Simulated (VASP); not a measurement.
# Al17N16 (a cell with a defect) in VASP: notebook, part 2 of 4

VASP 6.6.1. Earlier steps stand in the parts before.

### Step 3. Single point, PBE

INCAR reads:

```
SYSTEM = Al17N16
ALGO = Normal
EDIFF = 1E-6
ENCUT = 520
GGA = PE
GGA_COMPAT = .False.
ISIF = 2
ISMEAR = -1
LASPH = .True.
LCHARG = .False.
LREAL = Auto
LWAVE = .False.
NBANDS = 88
NELECT = 130.0
NELM = 120
PREC = Accurate
SIGMA = 0.01
```

KPOINTS reads:

```
Automatic mesh
0
Gamma
  1 1 1
  0.25 0.25 0.25
```

POSCAR reads:

```
Al17N16
1.0
    6.2595139100      0.0000000600      0.0000000000
   -3.1297570100      5.4208980300      0.0000000000
    0.0000000000      0.0000000000     10.0348065900
Al N
17 16
Direct
    0.3382844763      0.1790232862      0.2480462356
    0.1736635930      0.3513054441      0.5041721487
    0.3286200404      0.1845295696      0.7552459464
    0.1727510714      0.3501679941      0.9995923599
    0.3101555512      0.6737040544      0.2504697004
    0.1722099768      0.8515858376      0.5139236072
    0.3401326623      0.6823197852      0.7464682984
    0.1892761112      0.8616564936      0.9810272786
    0.8370201572      0.1536241680      0.2282168549
    0.6273169566      0.3255870065      0.5315935043
    0.8410127358      0.1834461641      0.7559522879
    0.6603096566      0.3338727182      0.9918096488
    0.9137500755      0.5025895950      0.3572424608
    0.6758505610      0.8514159340      0.5070169469
    0.8358742924      0.6853393901      0.7552682687
    0.6541204374      0.8474415005      0.9926189320
   -0.1447584796     -0.3095367192      0.1674683000
    0.3224285631      0.1727610399      0.4432902578
    0.1760059868      0.3373616289      0.1849485571
    0.3358646095      0.1921945357      0.9361185904
    0.1688579270      0.3477766930      0.6904597451
    0.3473016871      0.6903892968      0.4534642456
    0.2017996378      0.8764861397      0.1621213110
    0.3313691203      0.6757040918      0.9323824945
    0.1723110951      0.8514819803      0.7014628470
    0.8271144980      0.1923889630      0.4432547813
    0.6680315419      0.3354914536      0.1836535646
    0.8376904280      0.1817051242      0.9427415382
    0.6660244645      0.3435539554      0.7105883841
    0.8193053736      0.6602638402      0.4754754322
    0.6529699368      0.8265163698      0.1833818105
    0.8347648736      0.6830477034      0.9520883053
    0.6774664487      0.8555755769      0.6968167186
```

Potentials or basis: VASP PAW PBE potentials, release 64 (Al, N).

Started as:

```sh
$ cat potpaw_PBE.64/Al/POTCAR potpaw_PBE.64/N/POTCAR > POTCAR
$ mpirun -np 1 vasp_std > vasp.out
```

OUTCAR:

```text
SYSTEM = Al17N16
   EDIFF = 1E-6
   ENCUT = 520
   GGA = PE
   ISIF = 2
   ISMEAR = -1
   LASPH = .True.
   LREAL = Auto
   NELECT = 130.0
   NELM = 120
   PREC = Accurate

 ion  position               nearest neighbor table
   1  0.338  0.179  0.248-  19 1.85  23 1.86  27 1.90  18 1.96   9 3.07   5 3.08   4 3.09  12 3.11
                            17 3.15   2 3.15   8 3.18   5 3.19   6 3.20   9 3.21  10 3.25  13 3.31
   2  0.174  0.351  0.504-  21 1.87  18 1.88  22 1.91  26 1.98  13 2.69  10 2.94   7 3.02   3 3.06
                             5 3.09  11 3.10  14 3.12   6 3.12  14 3.14   6 3.14   1 3.15   9 3.32
   3  0.329  0.185  0.755-  20 1.82  21 1.87  29 1.88  25 1.89  10 2.77   8 2.87  12 2.98   4 3.01
                             6 3.02  11 3.05   2 3.06   7 3.08  15 3.10  15 3.16   7 3.18  11 3.21
   4  0.173  0.350  1.000-  20 1.85  19 1.86  24 1.89  28 1.90   9 2.93   3 3.01  11 3.04  16 3.06
                             5 3.07   1 3.09  12 3.11   7 3.11   8 3.12   8 3.16  12 3.16  16 3.20
   5  0.310  0.674  0.250-  23 1.93  19 1.95  31 1.98  22 2.05  13 2.41  17 3.02   4 3.07   1 3.08
                             2 3.09   9 3.13   6 3.15   9 3.17   8 3.19   1 3.19  16 3.19  14 3.25
   6  0.172  0.852  0.514-  18 1.88  25 1.88  22 1.92  30 1.95  13 2.52  10 2.92   7 2.96   3 3.02
                            15 3.03  14 3.11   2 3.12   2 3.14   5 3.15  14 3.15   1 3.20  10 3.36
   7  0.340  0.682  0.746-  24 1.87  25 1.88  33 1.90  21 1.90   8 2.96   6 2.96  16 3.00  14 3.01
[... 753 lines left out ...]
------------------------ aborting loop because EDIFF is reached ----------------------------------------

  FORCE on cell =-STRESS in cart. coord.  units (eV):
  Direction    XX          YY          ZZ          XY          YZ          ZX
  --------------------------------------------------------------------------------------
  -------------------------------------------------------------------------------------
  Total        3.1434504      4.3166184     23.9154348      0.0362575     -1.1810232     -3.0559903
  in kB       14.7909591     20.3110970    112.5299195      0.1706031     -5.5570995    -14.3794311
  external PRESSURE =      49.2106585 kB  Pullay stress =       0.0000000 kB

 VOLUME and BASIS-vectors are now :
 -----------------------------------------------------------------------------
  energy-cutoff  :      520.00
  volume of cell :      340.50
      direct lattice vectors                 reciprocal lattice vectors
     6.259513910  0.000000060  0.000000000     0.159756813  0.092235641  0.000000000
    -3.129757010  5.420898030  0.000000000    -0.000000002  0.184471279  0.000000000
     0.000000000  0.000000000 10.034806590     0.000000000  0.000000000  0.099653141

 POSITION                                       TOTAL-FORCE (eV/Angst)
 -----------------------------------------------------------------------------------
      1.55720      0.97047      2.48910         0.237860      0.011257     -0.101441
     -0.01245      1.90439      5.05927        -0.142434      0.001887     -0.010251
      1.47947      1.00032      7.57875         0.116794     -0.078760      0.049686
     -0.01460      1.89822     10.03072        -0.123875      0.073586     -0.008390
     -0.16711      3.65208      2.51342         0.261752      0.018311     -0.107371
     -1.58731      4.61636      5.15712        -0.163089     -0.031228      0.035227
[... 25 lines left out ...]
      3.08745      3.70273      9.55402         0.217788     -0.113355     -0.040713
      1.56287      4.63799      6.99242        -0.202381      0.017687      0.118828
 -----------------------------------------------------------------------------------
    total drift:                                0.006810     -0.002205     -0.003837

  FREE ENERGIE OF THE ION-ELECTRON SYSTEM (eV)
  ---------------------------------------------------
  free  energy   TOTEN  =      -244.9909284332 eV

  energy  without entropy=     -244.9909284332  energy(sigma->0) =     -244.99092843
```

stdout:

```text
POSCAR found type information on POSCAR AlN
 POSCAR found :  2 types and      33 ions
 scaLAPACK will be used
 LDA part: xc-table for (Slater+PW92), standard interpolation
 POSCAR, INCAR and KPOINTS ok, starting setup
 FFT: planning ... GRIDC
 FFT: planning ... GRID_SOFT
 FFT: planning ... GRID
 WAVECAR not read
 entering main loop
 the old and the new charge density differ
 old charge density:   131.00000 new  130.00000
    0.337E+01
```

It took 3.3 min on 1 thread of Intel Xeon 6975P-C (Granite Rapids), shared host; peak memory 0.47 GiB.

What came out:

```yaml
Free_energy: -244.9909 eV
Largest_force: 0.534 eV/Å
```

Forces in eV/Å, atoms in the order of the input:
```
Al   0.238  0.011 -0.101
Al  -0.142  0.002 -0.010
Al   0.117 -0.079  0.050
Al  -0.124  0.074 -0.008
Al   0.262  0.018 -0.107
Al  -0.163 -0.031  0.035
Al   0.116 -0.092  0.036
Al  -0.069  0.085  0.005
Al   0.048 -0.101  0.042
Al   0.018 -0.035 -0.056
Al   0.117 -0.101 -0.004
Al  -0.128 -0.005  0.000
Al  -0.471  0.232 -0.097
Al  -0.188  0.083  0.006
Al   0.139 -0.161 -0.075
Al  -0.131  0.072  0.038
Al   0.231  0.278  0.346
N    0.145 -0.020 -0.159
N   -0.159  0.028 -0.056
N    0.050 -0.090 -0.087
N   -0.176  0.108 -0.046
N   -0.118 -0.126 -0.164
N    0.120  0.089  0.242
N    0.220 -0.127 -0.013
N   -0.190  0.075 -0.095
N    0.044 -0.112 -0.069
N    0.002  0.004  0.042
N    0.239 -0.167  0.038
N   -0.142  0.079 -0.049
N    0.197 -0.100  0.209
N   -0.117  0.206  0.032
N    0.218 -0.113 -0.041
N   -0.202  0.018  0.119
```

Levels at points of the mesh, in eV from the Fermi level:
```
           k point  band 61  band 62  band 63  band 64  band 65  band 66  band 67  band 68  band 69  band 70
(0.25, 0.25, 0.25)    -4.49    -4.34    -4.27    -4.00    -0.32     1.34     1.59     1.84     1.92     2.18
```

Caveat: the k points lie up to 0.58 Å⁻¹ apart; the cell carries a net charge on a neutralising background, which shifts energy and pressure; the cell is charged against a uniform background, so pressure and absolute levels hang on convention.

(Continued in part 3 of 4.)
